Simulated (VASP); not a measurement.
# ZrPbO3 (Pm-3m) in VASP: single point with r2SCAN

Aim: the single point of ZrPbO3 with r2SCAN.

Program: VASP 6.6.1. These are calculated values, not measurements. Logs are shortened: lines on timing, memory, paths and dates and some standing lists are left out, and cuts for length are marked.

**1. The cell of the first run**

It takes space group Pm-3m (No. 221, cubic). The conventional cell has a = 4.160 Å, b = 4.160 Å, c = 4.160 Å, α = 90.00°, β = 90.00°, γ = 90.00°. Within 2.8 Å of Zr (site symmetry m-3m) lie 6 O at 2.08 Å. Within 3.9 Å of Pb (site symmetry m-3m) lie 12 O at 2.94 Å and 8 Zr at 3.60 Å. O (site symmetry 4/mmm) has 2 Zr at 2.08 Å within 2.8 Å.

**2. Single point, r2SCAN**

The input, POSCAR:

```
ZrPbO3
1.0
   -4.1595502795      0.0000000000     -4.1595502795
    0.0000000000     -4.1595502795     -4.1595502795
   -4.1595502795     -4.1595502795      0.0000000000
Zr Pb O
2 2 6
Direct
    0.0000000000      0.0000000000      0.0000000000
    0.5000000000      0.5000000000      0.5000000000
    0.2500000000      0.2500000000      0.2500000000
    0.7500000000      0.7500000000      0.7500000000
    0.2500000000      0.7500000000      0.2500000000
    0.7500000000      0.2500000000      0.7500000000
    0.7500000000      0.7500000000      0.2500000000
    0.2500000000      0.2500000000      0.7500000000
    0.7500000000      0.2500000000      0.2500000000
    0.2500000000      0.7500000000      0.7500000000
```

The input, INCAR.step1:

```
  PREC = Accurate
  ENCUT = 520
  ISMEAR = 0
  SIGMA = 0.05
  LREAL = F
  LASPH = T
  NELM = 80
  NBANDS = 55
  GGA = PE
  ALGO = Normal
  EDIFF = 1E-4
  LWAVE = T
  LCHARG = F
```

The input, INCAR.step2:

```
  PREC = Accurate
  ENCUT = 520
  EDIFF = 1E-6
  ISMEAR = 0
  SIGMA = 0.05
  LREAL = F
  LASPH = T
  NELM = 80
  ALGO = Normal
  ISIF = 2
  LWAVE = F
  LCHARG = T
  METAGGA = R2SCAN
  LMIXTAU = T
  LELF = T
  LVHAR = T
  NBANDS = 55
  ISTART = 1
```

The input, KPOINTS:

```
Automatic mesh
0
Gamma
  6 6 6
```

Potentials or basis: VASP PAW PBE potentials, release 64 (Zr_sv, Pb_d, O).

On the command line:

```
cat potpaw_PBE.64/Zr_sv/POTCAR potpaw_PBE.64/Pb_d/POTCAR potpaw_PBE.64/O/POTCAR > POTCAR
cp INCAR.step1 INCAR
mpirun -np 1 vasp_std > vasp.out
cp INCAR.step2 INCAR
mpirun -np 1 vasp_std > vasp.out
```

OUTCAR:

```text
PREC = Accurate
   ENCUT = 520
   EDIFF = 1E-6
   ISMEAR = 0
   LREAL = F
   LASPH = T
   NELM = 80
   ISIF = 2
   METAGGA = R2SCAN
   ISTART = 1

 ion  position               nearest neighbor table
   1  0.000  0.000  0.000-   5 2.08   6 2.08   7 2.08   8 2.08   9 2.08  10 2.08   3 3.60   4 3.60
                             4 3.60   4 3.60   4 3.60   3 3.60   3 3.60   3 3.60
   2  0.500  0.500  0.500-   5 2.08   6 2.08   7 2.08   8 2.08   9 2.08  10 2.08   3 3.60   4 3.60
                             3 3.60   3 3.60   3 3.60   4 3.60   4 3.60   4 3.60
   3  0.250  0.250  0.250-   5 2.94   8 2.94   9 2.94   6 2.94   8 2.94  10 2.94   5 2.94   7 2.94
                            10 2.94   6 2.94   7 2.94   9 2.94   1 3.60   2 3.60   1 3.60   1 3.60
   4  0.750  0.750  0.750-   6 2.94   7 2.94  10 2.94   5 2.94   7 2.94   9 2.94   6 2.94   8 2.94
                             9 2.94   5 2.94   8 2.94  10 2.94   1 3.60   2 3.60   2 3.60   2 3.60
   5  0.250  0.750  0.250-   1 2.08   2 2.08   3 2.94   4 2.94   3 2.94   4 2.94
   6  0.750  0.250  0.750-   1 2.08   2 2.08   4 2.94   3 2.94   4 2.94   3 2.94
   7  0.750  0.750  0.250-   1 2.08   2 2.08   4 2.94   4 2.94   3 2.94   3 2.94
   8  0.250  0.250  0.750-   1 2.08   2 2.08   3 2.94   3 2.94   4 2.94   4 2.94
   9  0.750  0.250  0.250-   1 2.08   2 2.08   3 2.94   4 2.94   4 2.94   3 2.94
  10  0.250  0.750  0.750-   1 2.08   2 2.08   4 2.94   3 2.94   3 2.94   4 2.94

  LATTYP: Found a face centered cubic cell.
 ALAT       =     8.3191005590

  Lattice vectors:

 A1 = (  -4.1595502795,   0.0000000000,  -4.1595502795)
 A2 = (   0.0000000000,  -4.1595502795,  -4.1595502795)
 A3 = (  -4.1595502795,  -4.1595502795,   0.0000000000)

Analysis of symmetry for initial positions (statically):
=====================================================================
 Subroutine PRICEL returns following result:

  LATTYP: Found a simple cubic cell.
 ALAT       =     4.1595502795

  Lattice vectors:

 A1 = (   0.0000000000,   4.1595502795,   0.0000000000)
 A2 = (   0.0000000000,   0.0000000000,  -4.1595502795)
 A3 = (  -4.1595502795,   0.0000000000,   0.0000000000)

   2 primitive cells build up your supercell.

 Routine SETGRP: Setting up the symmetry group for a
 face centered cubic supercell.

 Subroutine GETGRP returns: Found 48 space group operations
 (whereof 48 operations were pure point group operations)
 out of a pool of 48 trial point group operations.

The static configuration has the point symmetry O_h .

Analysis of symmetry for dynamics (positions and initial velocities):
=====================================================================
 Subroutine PRICEL returns following result:

  LATTYP: Found a simple cubic cell.
 ALAT       =     4.1595502795

  Lattice vectors:

 A1 = (   0.0000000000,   4.1595502795,   0.0000000000)
 A2 = (   0.0000000000,   0.0000000000,  -4.1595502795)
 A3 = (  -4.1595502795,   0.0000000000,   0.0000000000)

   2 primitive cells build up your supercell.

 Routine SETGRP: Setting up the symmetry group for a
 face centered cubic supercell.

 Subroutine GETGRP returns: Found 48 space group operations
 (whereof 48 operations were pure point group operations)
 out of a pool of 48 trial point group operations.

The dynamic configuration has the point symmetry O_h .

 Subroutine INISYM returns: Found 48 space group operations
 (whereof 48 operations are pure point group operations),
 and found     2 'primitive' translations

----------------------------------------------------------------------------------------

                                     Primitive cell

  volume of cell :      71.9680

  direct lattice vectors                    reciprocal lattice vectors
     0.000000000  4.159550280  0.000000000     0.000000000  0.240410605  0.000000000
     0.000000000  0.000000000 -4.159550280     0.000000000  0.000000000 -0.240410605
    -4.159550280  0.000000000  0.000000000    -0.240410605  0.000000000  0.000000000

  length of vectors
     4.159550280  4.159550280  4.159550280     0.240410605  0.240410605  0.240410605

  position of ions in fractional coordinates (direct lattice)
     0.000000000  0.000000000  0.000000000
     0.500000000  0.500000000  0.500000000
     0.000000000  0.000000000  0.500000000
     0.000000000  0.500000000  0.000000000
     0.500000000  0.000000000  0.000000000

  ion indices of the primitive-cell ions
   primitive index   ion index
                 1           1
                 2           3
                 3           5
                 4           7
                 5           9

----------------------------------------------------------------------------------------

 KPOINTS: Automatic mesh

Automatic generation of k-mesh.
 Grid dimensions read from file:
 generate k-points for:    6    6    6

 Generating k-lattice:

  Cartesian coordinates                     Fractional coordinates (reciprocal lattice)
    -0.020034217  0.020034217 -0.020034217     0.166666667  0.000000000  0.000000000
     0.020034217 -0.020034217 -0.020034217     0.000000000  0.166666667  0.000000000
    -0.020034217 -0.020034217  0.020034217     0.000000000  0.000000000  0.166666667

  Length of vectors
     0.034700282  0.034700282  0.034700282

  Shift w.r.t. Gamma in fractional coordinates (k-lattice)
     0.000000000  0.000000000  0.000000000

 Subroutine IBZKPT returns following result:
 ===========================================

 Found     16 irreducible k-points:

 Following reciprocal coordinates:
            Coordinates               Weight
  0.000000  0.000000  0.000000      1.000000
  0.166667  0.000000  0.000000      8.000000
  0.333333  0.000000  0.000000      8.000000
  0.500000  0.000000  0.000000      4.000000
  0.166667  0.166667  0.000000      6.000000
  0.333333  0.166667  0.000000     24.000000
[... 8 lines left out ...]
 -0.333333  0.333333  0.166667     24.000000
 -0.333333  0.500000  0.166667     12.000000
   k-points           NKPTS =     16   k-points in BZ     NKDIM =     16   number of bands    NBANDS=     55
   number of dos      NEDOS =    301   number of ions     NIONS =     10
   total plane-waves  NPLWV = 110592
   dimension x,y,z NGX =    48 NGY =   48 NGZ =   48
   dimension x,y,z NGXF=    96 NGYF=   96 NGZF=   96
   ions per type =               2   2   6
   NGX,Y,Z   is equivalent  to a cutoff of  13.57, 13.57, 13.57 a.u.
   NGXF,Y,Z  is equivalent  to a cutoff of  27.13, 27.13, 27.13 a.u.
 SYSTEM =  unknown system
   PREC   = accura    normal or accurate (medium, high low for compatibility)
   ISTART =      1    job   : 0-new  1-cont  2-samecut
   ICHARG =      0    charge: 1-file 2-atom 10-const
   ISPIN  =      1    spin polarized calculation?
   LNONCOLLINEAR =      F non collinear calculations
   LSORBIT =      F    spin-orbit coupling
   LASPH  =      T    aspherical Exc in radial PAW
   ENCUT  =  520.0 eV  38.22 Ry    6.18 a.u.  10.94 10.94 10.94*2*pi/ulx,y,z
   NELM   =     80;   NELMIN=  2; NELMDL=  0     # of ELM steps
   EDIFF  = 0.1E-05   stopping-criterion for ELM
   LREAL  =      F    real-space projection
   EDIFFG = 0.1E-04   stopping-criterion for IOM
   NSW    =      0    number of steps for IOM
   IBRION =     -1    ionic relax: 0-MD 1-quasi-New 2-CG
   NFREE  =      0    steps in history (QN), initial steepest desc. (CG)
   ISIF   =      2    stress and relaxation
   ISYM   =      2    0-nonsym 1-usesym 2-fastsym
   POTIM  = 0.5000    time-step for ionic-motion
   TEBEG  =    0.0;   TEEND  =   0.0 temperature during run
   PSTRESS=    0.0 pullay stress
   NELECT =      88.0000    total number of electrons
   NUPDOWN=      -1.0000    fix difference up-down
   EMIN   =  10.00;   EMAX   =-10.00  energy-range for DOS
   EFERMI =   0.00;   METHOD = LEGACY
   ISMEAR =     0;   SIGMA  =   0.05  broadening in eV -4-tet -1-fermi 0-gaus
   EFERMI_NEDOS =   21; number of points for ismear=-14 and -15
   IALGO  =     38    algorithm
   IMIX   =      4    mixing-type and parameters
     AMIX     =   0.40;   BMIX     =  1.00
     AMIX_MAG =   1.60;   BMIX_MAG =  1.00
  volume/ion in A,a.u.               =      14.39        97.13
  Fermi-wavevector in a.u.,A,eV,Ry     =   1.389460  2.625698 26.267391  1.930599
  Thomas-Fermi vector in A             =   2.513488
   LORBIT       =      0    0 simple, 1 ext, 2 COOP (PROOUT), +10 PAW based schemes
   METAGGA = R2SCAN    functional components
   LHFCALC =     F    Hartree Fock is set to
   AEXX    =    0.0000 exact exchange contribution
   IVDW    =     0    specifies the selected vdW correction
   LEPSILON=     F    determine dielectric tensor
   LRPA    =     F    only Hartree local field effects (RPA)
 non-spin polarized calculation
 Gauss-broadening in eV      SIGMA  =   0.05
  energy-cutoff  :      520.00
  volume of cell :      143.94
 maximum number of plane-waves:      3895
 NGX is ok and might be reduce to    48
   NGX = 21   NGY = 21   NGZ = 21

 number of electron      88.0000004 magnetization

 Free energy of the ion-electron system (eV)
  ---------------------------------------------------
  ext. energy  EPLUGINS =         0.00000000
  ---------------------------------------------------
  free energy    TOTEN  =      -220.72329049 eV

  energy without entropy =     -220.72329049  energy(sigma->0) =     -220.72329049

 E-fermi :   5.4109     XC(G=0): -11.5808

 val. band max:        5.1324280808   @ k =   0.5000   0.5000   0.0000
 cond. band min:       7.9746287184   @ k =   0.5000   0.5000   0.0000
 fundamental gap:      2.8422006375
 Fermi energy:         5.4108902668

 k-point     1 :       0.0000    0.0000    0.0000
  band No.  band energies     occupation
      1     -43.3113      2.00000
      2     -43.2985      2.00000
      3     -21.0705      2.00000
      4     -21.0705      2.00000
      5     -21.0705      2.00000
      6     -20.7687      2.00000
[... 47 lines left out ...]
     54      12.8769      0.00000
[... 869 lines left out ...]
     54      11.9609      0.00000
     55      12.1921      0.00000

------------------------ aborting loop because EDIFF is reached ----------------------------------------

  FORCE on cell =-STRESS in cart. coord.  units (eV):
  Direction    XX          YY          ZZ          XY          YZ          ZX
  --------------------------------------------------------------------------------------
  -------------------------------------------------------------------------------------
  Total        0.2111486      0.2111486      0.2111486     -0.0000000     -0.0000000     -0.0000000
  in kB        2.3503344      2.3503344      2.3503344     -0.0000000     -0.0000000     -0.0000000
  external PRESSURE =       2.3503344 kB  Pullay stress =       0.0000000 kB

 VOLUME and BASIS-vectors are now :
 -----------------------------------------------------------------------------
  energy-cutoff  :      520.00
  volume of cell :      143.94
      direct lattice vectors                 reciprocal lattice vectors
    -4.159550280  0.000000000 -4.159550280    -0.120205303  0.120205303 -0.120205303
     0.000000000 -4.159550280 -4.159550280     0.120205303 -0.120205303 -0.120205303
    -4.159550280 -4.159550280  0.000000000    -0.120205303 -0.120205303  0.120205303

 POSITION                                       TOTAL-FORCE (eV/Angst)
 -----------------------------------------------------------------------------------
      0.00000      0.00000      0.00000         0.000000      0.000000      0.000000
     -4.15955     -4.15955     -4.15955        -0.000000     -0.000000     -0.000000
     -2.07978     -2.07978     -2.07978        -0.000000     -0.000000     -0.000000
     -6.23933     -6.23933     -6.23933        -0.000000      0.000000      0.000000
     -2.07978     -4.15955     -4.15955         0.000000     -0.000000     -0.000000
     -6.23933     -4.15955     -4.15955         0.000000     -0.000000     -0.000000
     -4.15955     -4.15955     -6.23933         0.000000      0.000000     -0.000000
     -4.15955     -4.15955     -2.07978        -0.000000     -0.000000     -0.000000
     -4.15955     -2.07978     -4.15955         0.000000     -0.000000      0.000000
     -4.15955     -6.23933     -4.15955        -0.000000      0.000000     -0.000000
 -----------------------------------------------------------------------------------
    total drift:                                0.000000      0.000000      0.000000

  FREE ENERGIE OF THE ION-ELECTRON SYSTEM (eV)
  ---------------------------------------------------
  free  energy   TOTEN  =      -220.7232904919 eV

  energy  without entropy=     -220.7232904919  energy(sigma->0) =     -220.72329049
```

Run time: 30 min. Hardware: 1 thread of AMD EPYC, shared host; peak memory 0.4 GiB.

Results:

| Quantity | Value |
| --- | --- |
| Free energy | -220.7233 eV |
| Pressure | 0.2 GPa |
| Band gap on the k mesh | 2.84 eV |

Caveat: the PAW data sets were made with another functional, which shifts forces and pressure a little; spin-orbit coupling is left out, which moves the levels of the heavy elements.
